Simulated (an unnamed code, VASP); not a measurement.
## CaC2: VASP beside the unnamed code

One calculation is typed for both programs; each brings its own data sets. How far apart do they land? The cell is taken from a series of runs on this material, whose earlier steps may have relaxed, scaled, displaced or heated it; both programs get it as it stands.

Main program and level: unnamed code; plane waves, with VASP 6.6.1 beside it; r2SCAN.

## (1) The starting structure

The structure is trigonal, space group R-3m (No. 166). The conventional cell has a = 3.863 Å, b = 3.863 Å, c = 11.785 Å, α = 90.00°, β = 90.00°, γ = 120.00°. Ca has 6 C at 2.60 Å nearest. C has 1 C at 1.25 Å and 3 Ca at 2.60 Å nearest. Farther neighbours are not listed.

Structure file:

```cif
data_structure
_symmetry_space_group_name_H-M 'R-3m:H'
_symmetry_Int_Tables_number 166
_cell_length_a 3.8627
_cell_length_b 3.8627
_cell_length_c 11.7854
_cell_angle_alpha 90.000
_cell_angle_beta 90.000
_cell_angle_gamma 120.000
_cell_volume 152.28
loop_
_atom_site_label
_atom_site_type_symbol
_atom_site_symmetry_multiplicity
_atom_site_Wyckoff_symbol
_atom_site_fract_x
_atom_site_fract_y
_atom_site_fract_z
_atom_site_occupancy
Ca1 Ca 3 a 0.00000 0.00000 0.00000 1
C1 C 6 c 0.33333 0.66667 0.21950 1
```

## (2) the unnamed code: relaxation of cell and atoms, r2SCAN, pair 1

The unnamed code runs on its default PAW (the set named soft_2) files.

The relaxed volume is the usual yardstick between codes: in a stiff, nearly cubic crystal its relative difference is about their pressure difference at one cell divided by the bulk modulus.

input.yaml

```yaml
crystal:
  lattice:
    - [1.9313487821, 1.1150647392, 3.92845431]
    - [-1.9313487821, 1.1150647392, 3.92845431]
    - [0.0, -2.2301294784, 3.92845431]
  atoms:
    - { symbol: Ca, position: [0.0, 0.0, 0.0] }
    - { symbol: C, position: [0.5528354845, 0.5528354845, 0.5528354845] }
    - { symbol: C, position: [0.4471645155, 0.4471645155, 0.4471645155] }
kpoints:
  mp_grid: { grid: [6, 6, 6] }
hamiltonian:
  xc: r2scan
scf:
  occupations: { method: gaussian, width: 0.02 }
output:
  forces: true
  stress: true
  eigenvalues: true
relax:
  adjacent_minimum: "off"
  f_tol: 0.005
  max_steps: 80
  cell: { stress_tol: 0.05 }
```

Started as:

```console
> dft run input.yaml --threads 4 --pin off --max-ram 7168MiB --backend cpu --events-out ev --progress --plain --runs-dir out
```

Numbers of over 12 decimals in the logs are rounded to 6 here.

What it wrote:

```text
Engine: dft, aarch64-unknown-linux-gnu
Pseudopotentials: kind: paw
Pseudopotential: Ca, paw, valence charge 10, recommended cutoff 500 eV (meta_gga), Ca.paw
Pseudopotential: C, paw, valence charge 4, recommended cutoff 500 eV (meta_gga), C.paw
Functional definition: r2SCAN
  parameter k0 = 0.174
  parameter k1 = 0.065
  parameter a1 = 4.9479
  exchange = r2scan_x(k0 = k0, k1 = k1, a1 = a1)
  correlation = r2scan_c
Crystal: 3 atoms, lattice volume = 50.761 Å³
Basis set: ecut = 500 eV, 1275 PW (Γ), exchange–correlation on 144×144×144 points (64 copies of the dense FFT grid, shifted against one another)
Bands: 13, of which v1, the nominal top of the filled ones, is band 9 counted from 1 (8 counted from 0)
Symmetry: 12 space group operations
Space group: R-3m (ITA 166), of the structure as read, at distance tolerance 3.7e-5 Å
k-points: 32 of 216
Non-local potential: Ca, projectors of the file, l = 0: 3, l = 1: 2, l = 2: 2
Non-local potential: C, projectors of the file, l = 0: 2, l = 1: 2, l = 2: 1
PAW form: soft (Blöchl's): semilocal exchange-correlation on the pseudo side does not see the compensation charge
PAW frozen core: Ca, regenerated for the run's functional (the file was generated under x = pbe(κ = 0.804, μ = 0.219515), c = pbe(β = 0.066725))
PAW frozen core: C, regenerated for the run's functional (the file was generated under x = pbe(κ = 0.804, μ = 0.219515), c = pbe(β = 0.066725))
PAW one-centre angular grid: Ca, 302 points (default); XC on 160 Gauss nodes
PAW one-centre angular grid: C, 302 points (default); XC on 239 of its mesh's 2573 points in the sphere
Initial density: superposition of atomic densities (neutral atoms: chi_scale 0, normalization atom), corrected by the library's trained network
Initial wavefunctions: pseudopotential atomic-orbital guess
Functional: x = r2scan, c = r2scan; τ floored in thin density (d = 2e-4 eV/Å³)
SCF iter   1: F=—  HF=-2325.260411 eV  |F-HF|=—  |Δ(HF+E_count)|=         —  Δρ=6.11e-3  dr2=1.64e-2  dr2_τ=3.28e-1  ethr=1.77e-3  ⟨swp⟩=7.2  Hψ=2922  notcnv=0
preconditioner: auto → none  [insulator: Δε(μ)=3.095 eV  Ē_g=16.019 eV  σ=0.020 eV  W_gap=1.00  n_scr=14 (ndim 8)  ℏωp=20.8 eV  f_vac=0.000  D(μ)=0.00/eV (n_scr^D=0)  ε∞_Penn≈2.7]
SCF iter   2: F=—  HF=-2325.285526 eV  |F-HF|=—  |Δ(HF+E_count)|=   2.51e-2  Δρ=3.37e-3  dr2=3.04e-3  dr2_τ=2.34e-4  ethr=9.09e-5  ⟨swp⟩=2.4  Hψ=1079  notcnv=0
SCF iter   3: F=—  HF=-2325.283492 eV  |F-HF|=—  |Δ(HF+E_count)|=   2.03e-3  Δρ=1.02e-3  dr2=4.20e-4  dr2_τ=9.91e-5  ethr=1.69e-5  ⟨swp⟩=2.0  Hψ=678  notcnv=0
SCF iter   4: F=—  HF=-2325.283259 eV  |F-HF|=—  |Δ(HF+E_count)|=   2.33e-4  Δρ=2.85e-4  dr2=1.52e-5  dr2_τ=4.10e-6  ethr=2.33e-6  ⟨swp⟩=2.3  Hψ=708  notcnv=0
SCF iter   5: F=—  HF=-2325.283252 eV  |F-HF|=—  |Δ(HF+E_count)|=   6.91e-6  Δρ=4.91e-5  dr2=4.11e-7  dr2_τ=8.08e-8  ethr=8.45e-8  ⟨swp⟩=2.2  Hψ=703  notcnv=0
SCF iter   6: F=-2325.283252 eV  HF=-2325.283252 eV  |F-HF|=1.41e-8  |Δ(HF+E_count)|=   2.76e-7  Δρ=9.78e-6  dr2=1.41e-8  dr2_τ=4.50e-9  ethr=5.56e-10  ⟨swp⟩=6.1  Hψ=2081  notcnv=0
SCF 1 converged in 6 iterations: F = -2325.283252 eV  dr2 = 1.41e-8
  greatest PAW one-centre occupation: 0.995 electrons in one spin orbital (limit 2), on the Ca atom at site 0 (counted from 0), in its partial waves of l = 0
relax step   1: F+E_penalty+E_count = -2325.28325214 eV  Δ(F+E_penalty+E_count) = +0.000e0 eV  max|allowed force component| = 1.946e-2 eV/Å  Δτ_max = 0.0000 Å  P = -0.010 GPa  Ω = 50.761 Å³  (6 SCF iters, dr2 threshold 1.00e-7 eV, accepted)
[...]
relax step   2: F+E_penalty+E_count = -2325.28326302 eV  Δ(F+E_penalty+E_count) = -1.088e-5 eV  max|allowed force component| = 1.276e-3 eV/Å  Δτ_max = 0.0003 Å  P = +0.023 GPa  Ω = 50.714 Å³  energy of the carried Pulay correction = +7.482e-6 eV  (4 SCF iters, dr2 threshold 2.37e-8 eV, accepted)
[...]
relax step   3: F+E_penalty+E_count = -2325.28325008 eV  Δ(F+E_penalty+E_count) = +1.294e-5 eV  max|allowed force component| = 1.260e-3 eV/Å  Δτ_max = 0.0000 Å  P = +0.023 GPa  Ω = 50.714 Å³  stress off target by 2.51e-2 GPa  SCF on the basis re-selected at this cell (its energy is not comparable with the rows above)  (4 SCF iters)
basis re-selected at this cell: Δ(F+E_penalty+E_count) = +1.294e-5 eV, ΔP = +0.000 GPa vs the last step (what re-selecting the basis moved, of the pressure what is left beyond the Pulay correction that the steps carried, after the strain that the cell walked since its last selection, with what the two solves' SCF thresholds leave and, on support functions, any second-order correction that the steps lacked; it is no m [...]
SCF converged after 4 iterations
Free energy (F): -2325.283250 eV
Harris-Foulkes:  -2325.283250 eV  (|F-HF|=4.55e-12)
Internal energy: -2325.283250 eV  (E = F + TS)
E sigma→0 (E₀):  -2325.283250 eV
Fermi energy:    5.670963 eV
--- Per-component energies (eV) ---
  E_band       = -175.281976
  E_kinetic    = 450.652242
  E_local      = -1002.221908  (includes V_loc(G=0)·N_el)
  E_nonlocal   = 118.702093
  E_hartree    = 317.314841
  E_xc         = -229.827287
  E_vxc        = -322.353852  (∫ρ·V_xc dr)
  E_paw        = -1064.701596  (= ΣΔE_a)
  E_vpaw       = -73.553424  (= ΣTr[D̂ρ^β])
  E_aug_tail   = 0.000003  (compensation charges beyond the density's cutoff)
  E_vtau       = 18.863282  (kinetic-family band-sum trace: ∫τ·v_τ [+ j·A + Jᵃ·Aᵃ] dr)
  E_ewald      = -914.931425
  E_core_change = -0.270213  (= ΣΔE_core)
  E_smearing   = -0.000000  (= −TS)
  E_closure    = -0.000000  (closes the sum)
  Σ components = -2325.283250   (vs F -2325.283250, Δ=0.00e0)
--- Forces (eV/Å), atoms counted from 1 ---
  atom   1  Ca    -0.00000000     0.00000000    -0.00000000
  atom   2  C      0.00000000    -0.00000000    -0.00125973
  atom   3  C     -0.00000000     0.00000000     0.00125973
  max |Σ_I F_I| component: 7.40e-17 eV/Å
--- Stress (GPa, compression-positive) ---
        0.021647       0.000000      -0.000000
        0.000000       0.021647       0.000000
        0.000000       0.000000       0.025066
  P = ⅓ Tr σ = 0.0228 GPa (0.228 kbar)
--- Band table (eV; the first three rows and the last of 32) ---
  k-point 0: bands = [... 5 lower, 1.0141, 1.3289, 3.3682, 3.3682, 7.6968, 7.6968, 9.0028, 10.3233]
  k-point 1: bands = [... 5 lower, 0.6122, 1.6012, 3.0386, 3.1546, 7.9806, 8.0791, 9.5257, 10.3296]
  k-point 2: bands = [... 5 lower, 0.1456, 1.5331, 2.7854, 2.8317, 8.7064, 9.0439, 10.2202, 10.8198]
  k-point 31: bands = [... 5 lower, -1.2700, 2.6655, 2.6655, 4.1215, 10.4202, 10.5115, 10.7471, 10.7471]
--- Relaxed structure (2 steps of the walk, 2 accepted, 1 SCFs on fresh bases) ---
  F+E_penalty+E_count = -2325.28325008 eV   max|allowed force component| = 1.260e-3 eV/Å   (the final SCF, on the basis selected at the relaxed cell)
  cell:  # Å, volume = 50.7142 Å³
    - [1.930739, 1.114713, 3.927280]
    - [-1.930739, 1.114713, 3.927280]
    - [0, -2.229425, 3.927280]
  atoms:
    - { symbol: Ca, position: [0, 0, 0] }
    - { symbol: C, position: [0.552859, 0.552859, 0.552859] }
    - { symbol: C, position: [0.447141, 0.447141, 0.447141] }
```

Elapsed: 3.1 s, on 4 threads of Arm Neoverse V2, shared host.

In the SCF lines HF is the Harris–Foulkes energy and dr2 the Hartree energy of the density residual, in eV; the loop may stop once dr2 is under the threshold and the program's other checks hold. Hψ counts applications of the Hamiltonian.

## (3) VASP: relaxation of cell and atoms, r2SCAN, pair 1

The same cell, functional, mesh and smearing now go to VASP, with its own data sets.

Lines of VASP's logs that name or quote its potential files are left out.

INCAR

```
SYSTEM = CaC2
PREC = Accurate
ENCUT = 660
EDIFF = 1E-07
NELM = 120
ISMEAR = 0
SIGMA = 0.02
LREAL = .FALSE.
ALGO = Normal
METAGGA = R2SCAN
LASPH = .TRUE.
NBANDS = 15
LORBIT = 11
LWAVE = .FALSE.
LCHARG = .FALSE.
ISIF = 3
IBRION = 2
NSW = 80
EDIFFG = -0.005
GGA_COMPAT = .FALSE.
NELMIN = 4
EFERMI = MIDGAP
LMIXTAU = .TRUE.
KPAR = 2
```

POSCAR

```
CaC2
1.0
    1.9313490000      1.1150650000      3.9284540000
   -1.9313490000      1.1150650000      3.9284540000
    0.0000000000     -2.2301290000      3.9284540000
Ca C
1 2
Direct
    0.0000000000      0.0000000000      0.0000000000
    0.5528355005      0.5528355005      0.5528355005
    0.4471644995      0.4471644995      0.4471644995
```

KPOINTS

```
Automatic mesh
0
Gamma
6 6 6
0 0 0
```

PAW data sets: Ca_sv and C (PBE family, release 64).

Started as:

```console
> mpirun -np 2 vasp_std
```

What it wrote:

```text
[banner, memory and clock lines left out]
running    2 mpi-ranks, on    1 nodes
 distrk:  each k-point on    1 cores,    2 groups
 distr:  one band on    1 cores,    1 groups

 POSCAR found type information on POSCAR CaC
 POSCAR found :  2 types and       3 ions
|                                                                             |
|               ----> ADVICE to this user running VASP <----                  |
|                                                                             |
|     You enforced a specific xc type in the INCAR file but a different       |
|     [... a line on the potential file left out ...]
|     I HOPE YOU KNOW WHAT YOU ARE DOING!                                     |
|                                                                             |

 LDA part: xc-table for (None), standard interpolation
 POSCAR, INCAR and KPOINTS ok, starting setup
 FFT: planning ... GRIDC
 FFT: planning ... GRID_SOFT
 FFT: planning ... GRID
 WAVECAR not read
 entering main loop
       N       E                     dE             d eps       ncg     rms          rms(c)
DAV:   1     0.131287929012E+03    0.13129E+03   -0.10260E+04   960   0.138E+03
DAV:   2    -0.252548258465E+02   -0.15654E+03   -0.15072E+03  1191   0.314E+02
DAV:   3    -0.327909838849E+02   -0.75362E+01   -0.75001E+01  1322   0.671E+01
DAV:   4    -0.331731004322E+02   -0.38212E+00   -0.38171E+00  1582   0.121E+01
DAV:   5    -0.331755280082E+02   -0.24276E-02   -0.24275E-02  1341   0.110E+00    0.839E+00
DAV:   6    -0.275065598740E+02    0.56690E+01   -0.58191E+00  1324   0.194E+01    0.480E+00
DAV:   7    -0.264075851153E+02    0.10990E+01   -0.11855E+00  1268   0.934E+00    0.140E+00
DAV:   8    -0.281230624660E+02   -0.17155E+01   -0.88558E-01   988   0.818E+00    0.162E+00
DAV:   9    -0.272226216417E+02    0.90044E+00   -0.52274E-01  1079   0.758E+00    0.516E-01
DAV:  10    -0.271725230059E+02    0.50099E-01   -0.10504E-01  1128   0.334E+00    0.275E-01
DAV:  11    -0.271786741565E+02   -0.61512E-02   -0.56509E-03  1396   0.690E-01    0.190E-01
DAV:  12    -0.271870744518E+02   -0.84003E-02   -0.18874E-03  1002   0.557E-01    0.116E-01
DAV:  13    -0.271894078931E+02   -0.23334E-02   -0.23549E-03   995   0.600E-01    0.536E-02
DAV:  14    -0.271888145961E+02    0.59330E-03   -0.29801E-04  1395   0.179E-01    0.334E-02
DAV:  15    -0.271895422442E+02   -0.72765E-03   -0.59460E-04  1121   0.296E-01    0.319E-02
DAV:  16    -0.271895636778E+02   -0.21434E-04   -0.90703E-05  1002   0.108E-01    0.100E-02
DAV:  17    -0.271895903578E+02   -0.26680E-04   -0.10370E-05  1212   0.365E-02    0.711E-03
DAV:  18    -0.271896011713E+02   -0.10814E-04   -0.68495E-06  1156   0.339E-02    0.206E-03
DAV:  19    -0.271896027339E+02   -0.15626E-05   -0.11210E-06  1143   0.124E-02    0.671E-04
DAV:  20    -0.271896029505E+02   -0.21663E-06   -0.13027E-07   880   0.440E-03    0.507E-04
DAV:  21    -0.271896030601E+02   -0.10953E-06   -0.41189E-08   711   0.268E-03    0.148E-04
DAV:  22    -0.271896030733E+02   -0.13170E-07   -0.80729E-09   578   0.104E-03
   1 F= -.27189603E+02 E0= -.27189603E+02  d E =-.271896E+02
[...]
2 F= -.27175056E+02 E0= -.27175056E+02  d E =0.145472E-01
[...]
3 F= -.27189792E+02 E0= -.27189792E+02  d E =-.189214E-03
[...]
4 F= -.27189793E+02 E0= -.27189793E+02  d E =-.189765E-03
[...]
5 F= -.27189843E+02 E0= -.27189843E+02  d E =-.497512E-04
 trial-energy change:   -0.000050  1 .order   -0.000051   -0.000079   -0.000022
 step:   1.1902(harm=  1.1465)  dis= 0.00027  next Energy=   -27.189848 (dE=-0.547E-04)
 bond charge predicted
       N       E                     dE             d eps       ncg     rms          rms(c)
DAV:   1    -0.271898943475E+02   -0.51827E-04   -0.16154E-03   974   0.388E-01    0.378E-02
DAV:   2    -0.271898577811E+02    0.36566E-04   -0.11328E-04  1389   0.917E-02    0.215E-02
DAV:   3    -0.271898480786E+02    0.97024E-05   -0.51624E-05  1597   0.584E-02    0.336E-03
DAV:   4    -0.271898477457E+02    0.33290E-06   -0.36450E-06  1107   0.195E-02    0.164E-03
DAV:   5    -0.271898476114E+02    0.13429E-06   -0.89986E-07  1107   0.106E-02    0.112E-03
DAV:   6    -0.271898469034E+02    0.70802E-06   -0.68797E-07  1622   0.590E-03    0.717E-04
DAV:   7    -0.271898466819E+02    0.22147E-06   -0.89318E-08   718   0.346E-03    0.444E-04
DAV:   8    -0.271898465503E+02    0.13165E-06   -0.26602E-08   522   0.196E-03    0.100E-04
DAV:   9    -0.271898465769E+02   -0.26562E-07   -0.49712E-09   522   0.792E-04
   6 F= -.27189847E+02 E0= -.27189847E+02  d E =-.537390E-04
 curvature:  -0.58 expect dE=-0.133E-05 dE for cont linesearch -0.812E-07
 trial: gam= 0.05948 g(F)=  0.352E-06 g(S)=  0.194E-05 ort =-0.372E-05 (trialstep = 0.894E+00)
 search vector abs. value=  0.220E-05
 reached required accuracy - stopping structural energy minimisation
```

Parts of OUTCAR (step 3):

```text
ion  position               nearest neighbor table
   1  0.000  0.000  0.000-   2 2.60   3 2.60   2 2.60   2 2.60   3 2.60   3 2.60
   2  0.553  0.553  0.553-   3 1.25   1 2.60   1 2.60   1 2.60
   3  0.447  0.447  0.447-   2 1.25   1 2.60   1 2.60   1 2.60

  LATTYP: Found a trigonal (rhomboedric) cell.
 ALAT       =     4.5173255079
 COS(alpha) =     0.6344146855

 Subroutine GETGRP returns: Found 12 space group operations
 (whereof 12 operations were pure point group operations)

The static configuration has the point symmetry D_3d.

 Found     32 irreducible k-points:

   k-points           NKPTS =     32   k-points in BZ     NKDIM =     32   number of bands    NBANDS=     15

   dimension x,y,z NGX =    40 NGY =   40 NGZ =   40
   dimension x,y,z NGXF=    80 NGYF=   80 NGZF=   80

   ENCUT  =  660.0 eV  48.51 Ry    6.96 a.u.   9.46  9.46  9.46*2*pi/ulx,y,z

   NELECT =      18.0000    total number of electrons

 k-points in reciprocal lattice and weights: Automatic mesh
   0.00000000  0.00000000  0.00000000       0.005
   0.16666667  0.00000000  0.00000000       0.028
   0.33333333  0.00000000  0.00000000       0.028
   0.50000000 -0.00000000  0.00000000       0.014
   0.16666667  0.16666667  0.00000000       0.028
   0.33333333  0.16666667  0.00000000       0.056
   0.50000000  0.16666667  0.00000000       0.056
  -0.33333333  0.16666667 -0.00000000       0.056
  -0.16666667  0.16666667  0.00000000       0.028
[...]
-0.33333333  0.50000000  0.33333333       0.028
   0.50000000  0.50000000  0.50000000       0.005

 average (electrostatic) potential at core
       1 -50.7684       2 -53.3320       3 -53.3320

 E-fermi :   2.3822

 k-point     1 :       0.0000    0.0000    0.0000
  band No.  band energies     occupation
    ...
      5     -12.5062      2.00000
      6      -2.2747      2.00000
      7      -1.9531      2.00000
      8       0.0851      2.00000
      9       0.0851      2.00000
     10       4.4098      0.00000
     11       4.4098      0.00000
     12       5.7171      0.00000
     13       7.0388      0.00000
     14       7.0388      0.00000
    ...

 k-point     2 :       0.1667    0.0000    0.0000
  band No.  band energies     occupation
    ...
      5     -12.4085      2.00000
      6      -2.6736      2.00000
      7      -1.6823      2.00000
      8      -0.2433      2.00000
      9      -0.1278      2.00000
     10       4.6938      0.00000
     11       4.7916      0.00000
     12       6.2397      0.00000
     13       7.0433      0.00000
     14       7.4053      0.00000
    ...

 k-point     3 :       0.3333    0.0000    0.0000
  band No.  band energies     occupation
    ...
      5     -12.2102      2.00000
      6      -3.1385      2.00000
      7      -1.7461      2.00000
      8      -0.4961      2.00000
      9      -0.4519      2.00000
     10       5.4199      0.00000
     11       5.7548      0.00000
     12       6.9352      0.00000
     13       7.5315      0.00000
     14       8.1014      0.00000
    ...

  Total        0.0007628      0.0007628     -0.0109388     -0.0000000     -0.0000000      0.0000000
  in kB        0.0240056      0.0240055     -0.3442309     -0.0000000     -0.0000000      0.0000000
  external PRESSURE =      -0.0987399 kB  Pullay stress =       0.0000000 kB

  energy-cutoff  :      660.00
  volume of cell :       50.91
      direct lattice vectors                 reciprocal lattice vectors
     1.933423811  1.116262893  3.931744901     0.258608587  0.149307764  0.084779987
    -1.933423811  1.116262893  3.931744901    -0.258608587  0.149307764  0.084779987
    -0.000000000 -2.232524784  3.931744901     0.000000000 -0.298615528  0.084780026

 POSITION                                       TOTAL-FORCE (eV/Angst)
 -----------------------------------------------------------------------------------
      0.00000      0.00000      0.00000        -0.000000     -0.000000     -0.000000
     -0.00000      0.00000      6.52139        -0.000000      0.000000      0.001910
     -0.00000      0.00000      5.27384         0.000000     -0.000000     -0.001910
 -----------------------------------------------------------------------------------
    total drift:                               -0.000000      0.000000      0.000000

  FREE ENERGIE OF THE ION-ELECTRON SYSTEM (eV)
  ---------------------------------------------------
  free  energy   TOTEN  =       -27.1898465769 eV

  energy  without entropy=      -27.1898465769  energy(sigma->0) =      -27.18984658

 reached required accuracy - stopping structural energy minimisation

 total charge
# of ion       s       p       d       tot
------------------------------------------
    1        2.026   5.861   0.201   8.089
    2        0.949   1.603   0.000   2.551
    3        0.949   1.603   0.000   2.551
--------------------------------------------------
tot          3.923   9.067   0.201  13.191

[... 3 further parts left out ...]
```

CONTCAR:

```
CaC2
   1.00000000000000
     1.9334238112873992    1.1162628928534466    3.9317449012707573
    -1.9334238112873992    1.1162628928534466    3.9317449012707573
    -0.0000000000000000   -2.2325247837941151    3.9317449010328560
  Ca              C
     1     2
Direct
     0.0000000000000000    0.0000000000000000    0.0000000000000000
     0.5528836039478422    0.5528836039478422    0.5528836039476265
     0.4471163960521578    0.4471163960521578    0.4471163960523734
```

## (4) Side by side

Known differences besides the potentials themselves: VASP keeps PBE cores, the unnamed code makes them for the functional; the cutoff is 500 eV in the unnamed code and 660 eV in VASP; the unnamed code adds a Pulay correction to the stress that steers its cell, VASP none; in our runs with r2SCAN, forces from VASP's data set Ca_sv part from the unnamed code's all-electron ones, so neither program is the reference here. Total energies have different zeros and are not compared.

Both answers:

| quantity | unnamed code | VASP | difference |
| --- | --- | --- | --- |
| volume (Å³) | 50.71 | 50.91 | -0.39 % |
| edge a after relaxation, in the typed setting (Å) | 4.516 | 4.521 | -0.12 % |

(Part 1 of 2 ends here.)

[Lines on the potential files, build, host, timing and source positions are cut from VASP's logs without a mark.]

[Logs are printed without paths, hosts, clocks, repeated set-up lines and the standing remarks that a program may print on its own settings, such as how far it seeks lower states.]

[Hosts, paths, dates, database ids (printed as entryN), source tags and the programs' standing remarks are cut or masked in the printed files.]

[VASP runs that did not converge can be left out without a line of their own.]
